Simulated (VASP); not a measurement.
# MnPt3 (Pm-3m) in VASP: settings compared

The runs below take MnPt3 through relaxation of cell and atoms, with LDA, BLYP+D3(BJ).

All numbers are computed with VASP 6.6.1; they aren't measurements. Logs are shortened: lines on timing, memory, paths and dates and some standing lists are left out, and cuts for length are marked.

**1. The cell of the first run**

Symmetry: Pm-3m, No. 221, cubic system. Conventional cell: a = 3.900 Å, b = 3.900 Å, c = 3.900 Å, α = 90.00°, β = 90.00°, γ = 90.00°. Mn (site symmetry m-3m) has 12 Pt at 2.76 Å within 3.6 Å. Within 3.6 Å of Pt (site symmetry 4/mmm) lie 4 Mn at 2.76 Å and 8 Pt at 2.76 Å.

**2. Relaxation of cell and atoms, LDA, collinear spin, ferromagnetic start**

Input file INCAR:

```
SYSTEM = MnPt3
ALGO = Normal ; EDIFF = 1E-7
EDIFFG = -0.01 ; ENCUT = 500
GGA = CA ; GGA_COMPAT = .FALSE.
IBRION = 2 ; ISIF = 3
ISMEAR = 0 ; ISPIN = 2
LASPH = .TRUE. ; LCHARG = .FALSE.
LMAXMIX = 4 ; LORBIT = 11
LREAL = .FALSE. ; LWAVE = .FALSE.
MAGMOM = 5.2 0 0 0 ; NELM = 200
NELMIN = 4 ; NSW = 80
PREC = Accurate ; SIGMA = 0.1
```

Input file KPOINTS:

```
k-points
0
G
  6 6 6
  0 0 0
```

Input file POSCAR:

```
MnPt3
1.0
    3.9000000000      0.0000000000      0.0000000000
    0.0000000000      3.9000000000      0.0000000000
    0.0000000000      0.0000000000      3.9000000000
Mn Pt
1 3
Direct
    0.0000000000      0.0000000000      0.0000000000
    0.0000000000      0.5000000000      0.5000000000
    0.5000000000      0.0000000000      0.5000000000
    0.5000000000      0.5000000000      0.0000000000
```

Potentials or basis: VASP PAW LDA potentials, release 64 (Mn_pv, Pt).

Run with:

```sh
> cat potpaw_LDA.64/Mn_pv/POTCAR potpaw_LDA.64/Pt/POTCAR > POTCAR
> mpirun -np 1 vasp_std > vasp.out
```

OUTCAR:

```text
SYSTEM = MnPt3
   EDIFF = 1E-7
   EDIFFG = -0.01
   ENCUT = 500
   GGA = CA
   IBRION = 2
   ISIF = 3
   ISMEAR = 0
   ISPIN = 2
   LASPH = .TRUE.
   LORBIT = 11
   LREAL = .FALSE.
   NELM = 200
   NELMIN = 4
   NSW = 80
   PREC = Accurate

 ion  position               nearest neighbor table
   1  0.000  0.000  0.000-   2 2.76   3 2.76   4 2.76   2 2.76   3 2.76   2 2.76   4 2.76   2 2.76
                             3 2.76   4 2.76   3 2.76   4 2.76
   2  0.000  0.500  0.500-   1 2.76   3 2.76   4 2.76   1 2.76   4 2.76   1 2.76   3 2.76   1 2.76
                             3 2.76   4 2.76   4 2.76   3 2.76
   3  0.500  0.000  0.500-   1 2.76   2 2.76   4 2.76   1 2.76   4 2.76   2 2.76   4 2.76   4 2.76
                             1 2.76   2 2.76   1 2.76   2 2.76
   4  0.500  0.500  0.000-   1 2.76   2 2.76   3 2.76   2 2.76   3 2.76   1 2.76   3 2.76   3 2.76
                             1 2.76   2 2.76   2 2.76   1 2.76

  LATTYP: Found a simple cubic cell.
 ALAT       =     3.9000000000

  Lattice vectors:

 A1 = (   3.9000000000,   0.0000000000,   0.0000000000)
 A2 = (   0.0000000000,   3.9000000000,   0.0000000000)
 A3 = (   0.0000000000,   0.0000000000,   3.9000000000)

Analysis of symmetry for initial positions (statically):
=====================================================================
 Subroutine PRICEL returns:
 Original cell was already a primitive cell.

 Routine SETGRP: Setting up the symmetry group for a
 simple cubic supercell.

 Subroutine GETGRP returns: Found 48 space group operations
 (whereof 48 operations were pure point group operations)
 out of a pool of 48 trial point group operations.

The static configuration has the point symmetry O_h .

Analysis of symmetry for dynamics (positions and initial velocities):
=====================================================================
 Subroutine PRICEL returns:
 Original cell was already a primitive cell.

 Routine SETGRP: Setting up the symmetry group for a
 simple cubic supercell.

 Subroutine GETGRP returns: Found 48 space group operations
 (whereof 48 operations were pure point group operations)
 out of a pool of 48 trial point group operations.

The dynamic configuration has the point symmetry O_h .

Analysis of structural, dynamic, and magnetic symmetry:
=====================================================================
 Subroutine PRICEL returns:
 Original cell was already a primitive cell.

 Routine SETGRP: Setting up the symmetry group for a
 simple cubic supercell.
[... 120 lines left out ...]
   EFERMI_NEDOS =   21; number of points for ismear=-14 and -15
   IALGO  =     38    algorithm
   IMIX   =      4    mixing-type and parameters
     AMIX     =   0.40;   BMIX     =  1.00
     AMIX_MAG =   1.60;   BMIX_MAG =  1.00
  volume/ion in A,a.u.               =      14.83       100.08
  Fermi-wavevector in a.u.,A,eV,Ry     =   1.470617  2.779064 29.425533  2.162716
  Thomas-Fermi vector in A             =   2.585853
   LORBIT       =     11    0 simple, 1 ext, 2 COOP (PROOUT), +10 PAW based schemes
   GGA     = CA    functional components
   LHFCALC =     F    Hartree Fock is set to
   AEXX    =    0.0000 exact exchange contribution
   IVDW    =     0    specifies the selected vdW correction
   LEPSILON=     F    determine dielectric tensor
   LRPA    =     F    only Hartree local field effects (RPA)
 conjugate gradient relaxation of ions
 spin polarized calculation
 Gauss-broadening in eV      SIGMA  =   0.10
  energy-cutoff  :      500.00
  volume of cell :       59.32
 maximum number of plane-waves:      1532
   NGX = 15   NGY = 15   NGZ = 15

--------------------------------------- Ionic step        1  -------------------------------------------

 number of electron      42.9999977 magnetization       4.0383930

 Free energy of the ion-electron system (eV)
  ---------------------------------------------------
  ext. energy  EPLUGINS =         0.00000000
  ---------------------------------------------------
  free energy    TOTEN  =       -33.36908519 eV

  energy without entropy =      -33.34965506  energy(sigma->0) =      -33.35937013

------------------------ aborting loop because EDIFF is reached ----------------------------------------

  FORCE on cell =-STRESS in cart. coord.  units (eV):
  Direction    XX          YY          ZZ          XY          YZ          ZX
  --------------------------------------------------------------------------------------
  -------------------------------------------------------------------------------------
  Total       -3.8283674     -3.8283674     -3.8283674      0.0000000     -0.0000000      0.0000000
  in kB     -103.4023419   -103.4023419   -103.4023419      0.0000000     -0.0000000      0.0000000
  external PRESSURE =    -103.4023419 kB  Pullay stress =       0.0000000 kB
[... 101 lines left out ...]
--------------------------------------- Ionic step        4  -------------------------------------------

 number of electron      42.9999977 magnetization       3.9648809

 Free energy of the ion-electron system (eV)
  ---------------------------------------------------
  ext. energy  EPLUGINS =         0.00000000
  ---------------------------------------------------
  free energy    TOTEN  =       -33.45401830 eV

  energy without entropy =      -33.43438599  energy(sigma->0) =      -33.44420214

 E-fermi :  11.0679     XC(G=0): -13.7052

 val. band max:       11.0392574638   @ k =   0.5000   0.3333   0.3333
 cond. band min:      11.0918375085   @ k =   0.5000   0.1667   0.0000
 fundamental gap:      0.0525800447
 Fermi energy:        11.0678619514

 spin component 1

 k-point     1 :       0.0000    0.0000    0.0000
  band No.  band energies     occupation
      1     -38.1402      1.00000
      2     -38.1402      1.00000
      3     -38.1402      1.00000
      4       0.8300      1.00000
      5       3.5933      1.00000
      6       4.2918      1.00000
[... 609 lines left out ...]
     27      11.1892      0.04309
     28      16.6875      0.00000
 Fermi energy:        11.0678619514

 spin component 2

 k-point     1 :       0.0000    0.0000    0.0000
  band No.  band energies     occupation
      1     -34.6782      1.00000
      2     -34.6782      1.00000
      3     -34.6782      1.00000
      4       0.9783      1.00000
      5       3.7261      1.00000
      6       4.6286      1.00000
[... 640 lines left out ...]
  FREE ENERGIE OF THE ION-ELECTRON SYSTEM (eV)
  ---------------------------------------------------
  free  energy   TOTEN  =       -33.4540182963 eV

  energy  without entropy=      -33.4343859866  energy(sigma->0) =      -33.44420214

 reached required accuracy - stopping structural energy minimisation

 total charge

# of ion       s       p       d       tot
------------------------------------------
    1        0.306   6.270   5.010  11.586
    2        0.694   0.677   8.083   9.454
    3        0.694   0.677   8.083   9.454
    4        0.694   0.677   8.083   9.454
--------------------------------------------------
tot          2.389   8.300  29.259  39.948

 magnetization (x)

# of ion       s       p       d       tot
------------------------------------------
    1        0.011   0.026   3.465   3.502
    2       -0.016  -0.025   0.148   0.107
    3       -0.016  -0.025   0.148   0.107
    4       -0.016  -0.025   0.148   0.107
--------------------------------------------------
tot         -0.036  -0.049   3.909   3.824
```

CONTCAR:

```text
MnPt3
   1.00000000000000
     3.8443600606071469    0.0000000000000000    0.0000000000000000
     0.0000000000000000    3.8443600606071469    0.0000000000000000
     0.0000000000000000   -0.0000000000000000    3.8443600606071469
  Mn              Pt
     1     3
Direct
     0.0000000000000000    0.0000000000000000    0.0000000000000000
     0.0000000000000000    0.5000000000000000    0.5000000000000000
     0.5000000000000000    0.0000000000000000    0.5000000000000000
     0.5000000000000000    0.5000000000000000    0.0000000000000000

  0.00000000E+00  0.00000000E+00  0.00000000E+00
  0.00000000E+00  0.00000000E+00  0.00000000E+00
  0.00000000E+00  0.00000000E+00  0.00000000E+00
  0.00000000E+00  0.00000000E+00  0.00000000E+00
```

Run time: 5.4 min. Hardware: 1 thread of Oxide Virtual Turin-like, shared host; peak memory 0.15 GiB.

What came out:

```yaml
Free_energy: -33.4540 eV
Relaxed_volume: 14.20 Å³/atom
Relaxed_cell: a = 3.844 Å, b = 3.844 Å, c = 3.844 Å, α = 90.00°, β = 90.00°, γ = 90.00°
Space_group_after_relaxing_to_0.1_Å: Pm-3m (No. 221)
Energy_gained_by_relaxing: 21.2 meV/atom
Ionic_steps: 4
Pressure_after_relaxing: -0.1 GPa
Net_moment: 3.96 μB per cell
Site_moments: Mn +3.50; Pt +0.11 μB
Valence_electrons_inside_the_program's_atomic_spheres: Mn 11.59; Pt 9.45
```

Step by step:
```
step  energy change (eV)  largest force (eV/Å)  pressure (GPa)  volume (Å³)
   1              0.0000                0.0000          -10.34        59.32
   2              0.4282                0.0000           34.33        51.48
   3             -0.0849                0.0000           -0.36        56.88
   4             -0.0849                0.0000           -0.07        56.82
```

Final structure:
```
Mn Pt
1.0
     3.84436    0.00000    0.00000
     0.00000    3.84436    0.00000
     0.00000    0.00000    3.84436
Mn Pt
1 3
Direct
  0.00000 0.00000 0.00000
  0.00000 0.50000 0.50000
  0.50000 0.00000 0.50000
  0.50000 0.50000 0.00000
```

Levels at points of the mesh, in eV from the Fermi level:
Spin up:
| k point | band 19 | band 20 | band 21 | band 22 | band 23 | band 24 | band 25 | band 26 | band 27 | band 28 |
| --- | --- | --- | --- | --- | --- | --- | --- | --- | --- | --- |
| (0.00, 0.00, 0.00) | -0.04 | -0.04 | 0.12 | 0.60 | 0.60 | 0.60 | 1.70 | 1.70 | 1.70 | 8.82 |
| (0.50, 0.00, 0.00) | -1.84 | -1.84 | -1.71 | -1.02 | -0.85 | -0.05 | 0.61 | 7.76 | 7.76 | 7.90 |
| (0.50, 0.50, 0.00) | -1.95 | -1.88 | -1.68 | -1.58 | -1.58 | 0.91 | 1.71 | 2.07 | 2.07 | 10.91 |
| (0.50, 0.50, 0.50) | -0.53 | -0.32 | -0.32 | -0.32 | -0.28 | -0.28 | 0.12 | 0.12 | 0.12 | 5.62 |
Spin down:
| k point | band 16 | band 17 | band 18 | band 19 | band 20 | band 21 | band 22 | band 23 |
| --- | --- | --- | --- | --- | --- | --- | --- | --- |
| (0.00, 0.00, 0.00) | 0.22 | 0.70 | 0.70 | 0.70 | 1.90 | 1.90 | 1.94 | 1.94 |
| (0.50, 0.00, 0.00) | -2.14 | -2.14 | -1.98 | -0.76 | 0.55 | 0.55 | 0.70 | 1.04 |
| (0.50, 0.50, 0.00) | -2.65 | -2.65 | -1.80 | -1.58 | -1.52 | 0.88 | 0.88 | 1.05 |
| (0.50, 0.50, 0.50) | -0.54 | -0.41 | -0.41 | -0.41 | 0.21 | 0.21 | 0.21 | 1.72 |

Caveat: spin-orbit coupling is left out, which moves the levels of the heavy elements. Zero-point motion and thermal expansion aren't in these numbers.

(Part 1 of 2 ends here.)
